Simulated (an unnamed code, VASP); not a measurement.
# Ga27P26O (O_P) in two plane-wave programs, part 2 of 2

Wanted: the spread between two codes on one cell, functional and k mesh. Of the first pair: The structure shown is the start of the unnamed-code relaxation below; VASP solves that cell, so the two are compared at the walk's first step.

VASP 6.6.1 and the unnamed code.

So far. Step 3 (VASP: single point, r2SCAN, start cell, pair 1): The run ends at a pressure of 0.72 GPa, with forces up to 2.0 eV/Å.

## Step 4: Comparison

Known differences besides the potentials themselves: VASP keeps PBE cores, the unnamed code makes them for the functional; fixed occupations in the unnamed code, narrow Gaussian smearing in VASP; the cutoff is 500 eV in the unnamed code and 580 eV in VASP (PREC = Accurate, projectors in real space). Total energies have different zeros and are not compared.

Forces on 10 of the 54 atoms, those with the largest forces and the largest differences (eV/Å; atoms numbered as in POSCAR):

| atom | unnamed code x, y, z | VASP x, y, z |
| --- | --- | --- |
| Ga10 | 0.034, -0.435, -0.197 | 0.025, -0.437, -0.181 |
| Ga17 | -0.989, 1.177, 0.755 | -0.993, 1.183, 0.764 |
| Ga18 | 0.222, 0.704, -0.089 | 0.221, 0.690, -0.099 |
| Ga19 | 0.238, 0.364, 0.280 | 0.225, 0.367, 0.269 |
| Ga23 | 1.541, -0.728, 0.776 | 1.538, -0.723, 0.779 |
| Ga25 | 0.876, 1.259, -0.490 | 0.870, 1.255, -0.486 |
| Ga26 | -1.397, -0.531, -1.261 | -1.399, -0.523, -1.255 |
| P32 | 0.192, -1.173, 0.051 | 0.195, -1.170, 0.054 |
| P34 | -0.373, 0.491, 0.801 | -0.365, 0.487, 0.791 |
| P36 | 0.226, 0.983, -0.043 | 0.228, 0.984, -0.047 |

The forces differ by 6.3 meV/Å r.m.s., which is 1.3 % of the r.m.s. force of 0.481 eV/Å (both taken over all components). The cell carries a charge of -1 e against a uniform background, so its pressure also hangs on how the neutralising background is counted, and in a defect's cell a gap may be the spacing between its levels.

## Step 5: unnamed code: relaxation, r2SCAN

This run makes the geometry at which the two programs are then compared.

The structure compared here is the end of the unnamed-code relaxation.

This is the run of step 2 again, met here at its other cell.

## Step 6: VASP: single point, r2SCAN, relaxed atoms in a fixed cell, pair 2

The same cell, functional and mesh now go to VASP, with its own data sets.

The input, INCAR:

```
SYSTEM = Ga27P26O
PREC = Accurate
ENCUT = 580
EDIFF = 1E-06
NELM = 120
ISMEAR = 0
SIGMA = 0.01
LREAL = Auto
ALGO = Normal
METAGGA = R2SCAN
LASPH = .TRUE.
NELECT = 488
NBANDS = 283
LORBIT = 11
LWAVE = .FALSE.
LCHARG = .FALSE.
ISIF = 2
ISYM = 0
GGA_COMPAT = .FALSE.
EFERMI = MIDGAP
LMIXTAU = .TRUE.
```

The input, POSCAR:

```
Ga27P26O
1.0
    0.0000000000      8.1774375000      8.1774375000
    8.1774375000      0.0000000000      8.1774375000
    8.1774375000      8.1774375000      0.0000000000
Ga P O
27 26 1
Direct
    0.0003000000      0.0005100000      0.0004000000
    0.0017100000      0.0018500000      0.3330300000
    0.0010700000      0.0012400000      0.6672300000
    0.9996600000      0.3347300000      0.0008000000
    0.9984800000      0.3384600000      0.3316300000
    0.0003300000      0.3344300000      0.6665800000
    0.9984700000      0.6655700000      0.0045400000
    0.0014400000      0.6674200000      0.3334600000
    0.0018500000      0.6668800000      0.6678700000
    0.3344800000      0.9998900000      0.0008200000
    0.3382300000      0.9987200000      0.3315900000
    0.3342600000      0.0005300000      0.6665600000
    0.3335700000      0.3337900000      0.9998700000
    0.3334700000      0.3337800000      0.3313300000
    0.3346700000      0.3348800000      0.6657900000
    0.3333400000      0.6652700000      0.9998700000
    0.3587300000      0.6547100000      0.3204100000
    0.3383000000      0.6655900000      0.6647500000
    0.6653400000      0.9986700000      0.0045200000
    0.6672300000      0.0015600000      0.3335000000
    0.6666900000      0.0019800000      0.6679600000
    0.6650100000      0.3336500000      0.9998100000
    0.6546400000      0.3584700000      0.3204900000
    0.6653300000      0.3385100000      0.6647800000
    0.6546700000      0.6547100000      0.0237300000
    0.6578200000      0.6580700000      0.3244600000
    0.6672200000      0.6674200000      0.6676500000
    0.2491600000      0.2493900000      0.2499600000
    0.2507700000      0.2509700000      0.5825900000
    0.2501600000      0.2503700000      0.9163200000
    0.2515000000      0.5834900000      0.2495600000
    0.2568800000      0.5845700000      0.5762700000
    0.2491200000      0.5839000000      0.9154200000
    0.2567400000      0.9104300000      0.2504700000
    0.2514400000      0.9168200000      0.5828300000
    0.2506900000      0.9165200000      0.9169900000
    0.5832200000      0.2516100000      0.2495200000
    0.5843600000      0.2570200000      0.5763100000
    0.5836700000      0.2493100000      0.9154400000
    0.5872300000      0.5874300000      0.5792300000
    0.5831100000      0.5833900000      0.9175900000
    0.5872200000      0.9130300000      0.2534800000
    0.5844700000      0.9180400000      0.5841200000
    0.5842100000      0.9103500000      0.9229900000
    0.9103300000      0.2568600000      0.2504700000
    0.9165800000      0.2516200000      0.5828700000
    0.9162600000      0.2509200000      0.9170000000
    0.9127600000      0.5874700000      0.2534900000
    0.9178600000      0.5846400000      0.5841100000
    0.9102700000      0.5844300000      0.9229000000
    0.9178600000      0.9180600000      0.2506300000
    0.9176100000      0.9177700000      0.5838800000
    0.9165700000      0.9167900000      0.9176200000
    0.5589400000      0.5587200000      0.2238300000
```

The input, KPOINTS:

```
Points of the shifted mesh
8
Reciprocal
 0.2500000000  0.2500000000  0.2500000000 1
 0.2500000000  0.2500000000  0.7500000000 1
 0.2500000000  0.7500000000  0.2500000000 1
 0.2500000000  0.7500000000  0.7500000000 1
 0.7500000000  0.2500000000  0.2500000000 1
 0.7500000000  0.2500000000  0.7500000000 1
 0.7500000000  0.7500000000  0.2500000000 1
 0.7500000000  0.7500000000  0.7500000000 1
```

PAW data sets: Ga_d, P and O (PBE family, release 64).

Run with:

```console
export OMP_NUM_THREADS=3
mpirun -np 1 vasp_std
```

Numbers of over 12 decimals in the logs are rounded to 6 here.

The program printed:

```text
[banner, memory and clock lines left out]
running    1 mpi-ranks, on    1 nodes
[...]
Offloading initialized ...    1 GPUs detected
[...]
[... a notice as in an earlier step ...]

 LDA part: xc-table for (None), standard interpolation
 POSCAR, INCAR and KPOINTS ok, starting setup
[...]
entering main loop
       N       E                     dE             d eps       ncg     rms          rms(c)
DAV:   1     0.709723500258E+04    0.70972E+04   -0.20575E+05  4624   0.284E+03
DAV:   2     0.128370329039E+04   -0.58135E+04   -0.56402E+04  4528   0.835E+02
DAV:   3    -0.408420520303E+03   -0.16921E+04   -0.15934E+04  5490   0.281E+02
DAV:   4    -0.616500660343E+03   -0.20808E+03   -0.20201E+03  5300   0.919E+01
DAV:   5    -0.636387071606E+03   -0.19886E+02   -0.19772E+02  7000   0.285E+01BRMIX: very serious problems
 the old and the new charge density differ
 old charge density:   487.00000 new  488.00000
    0.261E+01
DAV:   6    -0.570621547473E+03    0.65766E+02   -0.25035E+01  6416   0.246E+01    0.165E+01
DAV:   7    -0.571138651903E+03   -0.51710E+00   -0.14939E+01  5136   0.830E+00    0.801E+00
DAV:   8    -0.571056723307E+03    0.81929E-01   -0.16087E+00  6384   0.866E+00    0.286E+00
DAV:   9    -0.571155706610E+03   -0.98983E-01   -0.11613E+00  5144   0.363E+00    0.163E+00
[...]
DAV:  19    -0.571117963861E+03   -0.67089E-05   -0.52664E-05  5104   0.250E-02    0.114E-02
DAV:  20    -0.571117962755E+03    0.11058E-05   -0.31145E-06  4032   0.860E-03    0.831E-03
DAV:  21    -0.571117961969E+03    0.78659E-06   -0.32384E-06  3632   0.724E-03
   1 F= -.57111796E+03 E0= -.57111796E+03  d E =0.000000E+00
```

Parts of OUTCAR (step 6):

```text
  Total        2.6508307      2.6150791      2.5451782      2.7104681      2.6028570      2.6282449
  in kB        3.8833888      3.8310139      3.7286111      3.9707558      3.8131088      3.8503013
  external PRESSURE =       3.8143379 kB  Pullay stress =       0.0000000 kB

 POSITION                                       TOTAL-FORCE (eV/Angst)
 -----------------------------------------------------------------------------------
      0.00744      0.00572      0.00662        -0.002832     -0.003907     -0.005650
      2.73846      2.73732      0.02911         0.000912      0.001058      0.000455
      5.46637      5.46498      0.01889         0.000729     -0.000328     -0.003435
      2.74378      8.18120     10.91189        -0.006648     -0.001044     -0.002142
      5.47962     10.87689     10.93274         0.004248     -0.000141      0.006314
      8.18570      5.45361      2.73748        -0.007826     -0.000845     -0.008906
      5.47978      8.20205     13.60758         0.004023     -0.000691     -0.000964
      8.18463      2.73862      5.46956        -0.004055     -0.000629     -0.003184
     10.91483      5.47659      5.46850         0.003118     -0.000779      0.006096
      8.18324      2.74189     10.91173        -0.004308     -0.002855     -0.001456
     10.87853      5.47741     10.93283        -0.000156      0.004576      0.007333
      5.45509      8.18414      2.73772        -0.000763     -0.007079     -0.009103
     10.90592     10.90412      5.45729        -0.002066     -0.001437     -0.004563
      5.43890      5.43636      5.45640         0.004118      0.010141      0.002016
[...]
-----------------------------------------------------------------------------------
    total drift:                               -0.038863     -0.005492     -0.089035

  FREE ENERGIE OF THE ION-ELECTRON SYSTEM (eV)
  ---------------------------------------------------
  free  energy   TOTEN  =      -571.1179619687 eV

  energy  without entropy=     -571.1179619687  energy(sigma->0) =     -571.11796197

[... 2 parts as in an earlier step ...]
```

The run ends at a pressure of 0.38 GPa, with forces up to 0.075 eV/Å.

## Step 7: Comparison

The two programs side by side:

```csv
quantity,unnamed code,VASP,difference
gap on the k mesh (eV),0.851,0.845,+0.006
```

A gap on the mesh is an upper bound, since the band edges may lie between its points. The cell carries a charge of -1 e against a uniform background, so its pressure also hangs on how the neutralising background is counted, and in a defect's cell a gap may be the spacing between its levels.

## Step 8: Results

```json
{
  "r.m.s. force difference (single point, r2SCAN, start cell, pair 1)": "1.3 % of the r.m.s. force",
  "difference in gap on the k mesh (single point, r2SCAN, relaxed atoms in a fixed cell, pair 2)": "0.0059 eV"
}
```

The r.m.s. force difference is 1.3 % of the r.m.s. force (single point, r2SCAN, start cell, pair 1), within the 3 % picked in this series as the mark of a large difference. How closely two codes agree says nothing of how well the functional describes the real material.

[Lines on the potential files, build, host, timing and source positions are cut from VASP's logs without a mark.]

[Logs are printed without paths, hosts, clocks, repeated set-up lines and the standing remarks that a program may print on its own settings, such as how far it seeks lower states.]

[Hosts, paths, dates, database ids (printed as entryN), source tags and the programs' standing remarks are cut or masked in the printed files.]

[VASP runs that did not converge can be left out without a line of their own.]
